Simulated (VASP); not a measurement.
# Gap, carriers and strain in Ca2Ge (Fm-3m), part 3 of 9

Wanted: where the band edges of Ca2Ge lie, how heavy the carriers are and how strain moves the gap. The start is a computed cell from the Materials Project.

VASP 6.6.1, plane waves and PAW; the level of theory is named at each step.

So far, least gap on mesh and path (eV): step 3 (bands on a dense mesh, LDA) 0.545; step 5 (bands with spin-orbit coupling, LDA, spin-orbit coupling) 0.512.

### 6. Effective masses with spin-orbit coupling

Level of this step: LDA, spin-orbit coupling; plane waves and PAW (Ca_sv, Ge_d) (VASP).

The masses are taken again with the coupling, at the edges of the step before.

Input file INCAR:

```
SYSTEM = Ca2Ge
PREC = Accurate
ENCUT = 410
EDIFF = 1E-08
NELM = 100
ISMEAR = 0
SIGMA = 0.02
LREAL = .FALSE.
ALGO = Normal
GGA = CA
LNONCOLLINEAR = .TRUE.
MAGMOM = 0 0 0 0 0 0 0 0 0
NBANDS = 46
GGA_COMPAT = .FALSE.
LASPH = .TRUE.
LSORBIT = .TRUE.
LORBIT = 11
LWAVE = .FALSE.
LCHARG = .FALSE.
KPAR = 4
```

Input file POSCAR:

```
Ca2Ge
1.0
    0.0000000000      3.5937050000      3.5937050000
    3.5937050000      0.0000000000      3.5937050000
    3.5937050000      3.5937050000      0.0000000000
Ca Ge
2 1
Direct
    0.7500000000      0.7500000000      0.7500000000
    0.2500000000      0.2500000000      0.2500000000
    0.0000000000      0.0000000000      0.0000000000
```

Input file KPOINTS:

```
Automatic mesh
0
Gamma
8 8 8
0 0 0
```

Input file KPOINTS_OPT:

```
points round the band edges
26
Reciprocal
  0.5000000000   0.0000000000   0.5000000000 1
  0.5000000000   0.5000000000   0.0000000000 1
  0.5000000000  -0.0045756473   0.4954243527 1
  0.5000000000   0.0045756473   0.5045756473 1
  0.4954243527   0.0000000000   0.4954243527 1
  0.5045756473  -0.0000000000   0.5045756473 1
  0.4954243527  -0.0045756473   0.5000000000 1
  0.5045756473   0.0045756473   0.5000000000 1
  0.5000000000  -0.0171586774   0.4828413226 1
  0.5000000000   0.0171586774   0.5171586774 1
  0.4828413226   0.0000000000   0.4828413226 1
  0.5171586774  -0.0000000000   0.5171586774 1
  0.4828413226  -0.0171586774   0.5000000000 1
  0.5171586774   0.0171586774   0.5000000000 1
  0.5000000000   0.4954243527  -0.0045756473 1
  0.5000000000   0.5045756473   0.0045756473 1
  0.4954243527   0.5000000000  -0.0045756473 1
  0.5045756473   0.5000000000   0.0045756473 1
  0.4954243527   0.4954243527   0.0000000000 1
  0.5045756473   0.5045756473  -0.0000000000 1
  0.5000000000   0.4828413226  -0.0171586774 1
  0.5000000000   0.5171586774   0.0171586774 1
  0.4828413226   0.5000000000  -0.0171586774 1
  0.5171586774   0.5000000000   0.0171586774 1
  0.4828413226   0.4828413226   0.0000000000 1
  0.5171586774   0.5171586774  -0.0000000000 1
```

The projector-augmented-wave data sets are Ca_sv and Ge_d (LDA family, release 64).

Run with:

```console
mpirun -np 4 vasp_ncl
```

Output:

```text
[... set-up lines as in an earlier step ...]
 entering main loop
       N       E                     dE             d eps       ncg     rms          rms(c)
[... 12 cycles as in an earlier step ...]
DAV:  13    -0.115448143344E+02    0.22338E-06   -0.93296E-06  3658   0.232E-02    0.196E-03
DAV:  14    -0.115448145556E+02   -0.22117E-06   -0.14638E-06  4448   0.770E-03    0.127E-03
DAV:  15    -0.115448145792E+02   -0.23679E-07   -0.65128E-08  3602   0.202E-03    0.490E-04
DAV:  16    -0.115448145776E+02    0.16344E-08   -0.10793E-08  2584   0.100E-03
   1 F= -.11544815E+02 E0= -.11544815E+02  d E =-.169301E-14  mag=     0.0000    -0.0000    -0.0000
 Start KPOINTS_OPT (optional k-point list driver)
k-point batch [1-26\26]
       N       E                     dE             ncg
DAV:   1    -0.574508001982E+04   -0.27617E+05     2892
DAV:   2    -0.140795396995E+05   -0.83345E+04     2424
DAV:   3    -0.152798564330E+05   -0.12003E+04     2986
DAV:   4    -0.154236001053E+05   -0.14374E+03     3920
DAV:   5    -0.154307718661E+05   -0.71718E+01     3620
DAV:   6    -0.154312314649E+05   -0.45960E+00     4088
DAV:   7    -0.154312371812E+05   -0.57163E-02     3308
DAV:   8    -0.154312375650E+05   -0.38381E-03     4104
DAV:   9    -0.154312375806E+05   -0.15524E-04     3474
DAV:  10    -0.154312375817E+05   -0.11375E-05     3488
DAV:  11    -0.154312375818E+05   -0.85167E-07     2712
DAV:  12    -0.154312375818E+05   -0.53569E-08     2432
```

Elapsed: 3.2 min, on 4 MPI ranks of AMD EPYC 7R43, shared host; peak memory 1.7 GiB; 13 min of CPU time.

From OUTCAR (step 6):

```text
   NELECT =      34.0000    total number of electrons

 E-fermi :   2.1346

 k-point     1 :       0.0000    0.0000    0.0000
  band No.  band energies     occupation
    ...
     30       1.5280      1.00000
     31       1.6365      1.00000
     32       1.6365      1.00000
     33       1.6365      1.00000
     34       1.6365      1.00000
     35       3.1859      0.00000
     36       3.1859      0.00000
     37       3.8119      0.00000
     38       3.8119      0.00000
     39       3.8119      0.00000
    ...

  Total       -1.5196926     -1.5196926     -1.5196926     -0.0000000     -0.0000000      0.0000000
  in kB      -26.2306512    -26.2306512    -26.2306512     -0.0000000     -0.0000000      0.0000000
  external PRESSURE =     -26.2306512 kB  Pullay stress =       0.0000000 kB

 POSITION                                       TOTAL-FORCE (eV/Angst)
 -----------------------------------------------------------------------------------
      5.39056      5.39056      5.39056        -0.000000     -0.000000     -0.000000
      1.79685      1.79685      1.79685         0.000000      0.000000      0.000000
      0.00000      0.00000      0.00000        -0.000000      0.000000     -0.000000
 -----------------------------------------------------------------------------------
    total drift:                                0.000000      0.000000      0.000000

  FREE ENERGIE OF THE ION-ELECTRON SYSTEM (eV)
  ---------------------------------------------------
  free  energy   TOTEN  =       -11.5448145776 eV

  energy  without entropy=      -11.5448145776  energy(sigma->0) =      -11.54481458

 Spin-Orbit-Coupling matrix elements
 Ion:    1  E_soc:     -0.0063031
 Ion:    2  E_soc:     -0.0063031
 Ion:    3  E_soc:     -0.0198007

 magnetization (x)
# of ion       s       p       d       tot
------------------------------------------
    1       -0.000  -0.000   0.000  -0.000
    2        0.000  -0.000   0.000   0.000
    3        0.000   0.000   0.000   0.000
--------------------------------------------------
tot          0.000  -0.000   0.000  -0.000

 magnetization (y)
# of ion       s       p       d       tot
------------------------------------------
    1        0.000   0.000   0.000   0.000
    2        0.000   0.000   0.000   0.000
    3        0.000   0.000  -0.000  -0.000
--------------------------------------------------
tot          0.000   0.000  -0.000   0.000

 magnetization (z)
# of ion       s       p       d       tot
------------------------------------------
    1        0.000  -0.000   0.000  -0.000
    2        0.000  -0.000   0.000   0.000
    3       -0.000  -0.000  -0.000  -0.000
--------------------------------------------------
tot          0.000  -0.000  -0.000   0.000

[... 9 parts as in an earlier step ...]

[... 8 further parts left out ...]
```

This step gave:

```yaml
scf_cycles: 16
fermi_energy: 2.135 eV
pressure: -2.623 GPa
```

The spin moment in the PAW sphere vanishes on all atoms.

On-site spin-orbit energy by atom:

| atom | on-site spin-orbit energy (eV) |
| --- | --- |
| Ca1 | -0.0063 |
| Ca2 | -0.0063 |
| Ge3 | -0.0198 |

Central differences; holes have negative curvature. Effective masses along the Cartesian axes:

```csv
edge,band from the gap,direction,step (Å⁻¹),mass (electron masses)
VBM,-1,x,0.008,-0.3478
VBM,-2,x,0.008,-0.3478
VBM,-1,y,0.008,-3.091
VBM,-2,y,0.008,-3.091
VBM,-1,z,0.008,-0.3478
VBM,-2,z,0.008,-0.3478
VBM,-1,x,0.03,-0.356
VBM,-2,x,0.03,-0.356
VBM,-1,y,0.03,-3.108
VBM,-2,y,0.03,-3.108
VBM,-1,z,0.03,-0.356
VBM,-2,z,0.03,-0.356
CBM,1,x,0.008,0.3679
CBM,2,x,0.008,0.3679
CBM,1,y,0.008,0.3679
CBM,2,y,0.008,0.3679
CBM,1,z,0.008,0.5209
CBM,2,z,0.008,0.5209
CBM,1,x,0.03,0.3731
CBM,2,x,0.03,0.3731
CBM,1,y,0.03,0.3731
CBM,2,y,0.03,0.3731
CBM,1,z,0.03,0.518
CBM,2,z,0.03,0.518
```

[end of part 3 of 9]

[Lines on the potential files, build, host, timing and source positions are cut from VASP's logs without a mark.]

[Logs are printed without paths, hosts, clocks, repeated set-up lines and the standing remarks that a program may print on its own settings, such as how far it seeks lower states.]

[Hosts, paths, dates, database ids (printed as entryN), source tags and the programs' standing remarks are cut or masked in the printed files.]

[In band tables of VASP the shares of atoms and orbitals are scaled to a sum of 1 inside the atoms' spheres.]

[Gaps and slopes under strain along one axis are those of the sampled path and mesh points; where strain splits equal valleys, another of them can be the edge.]
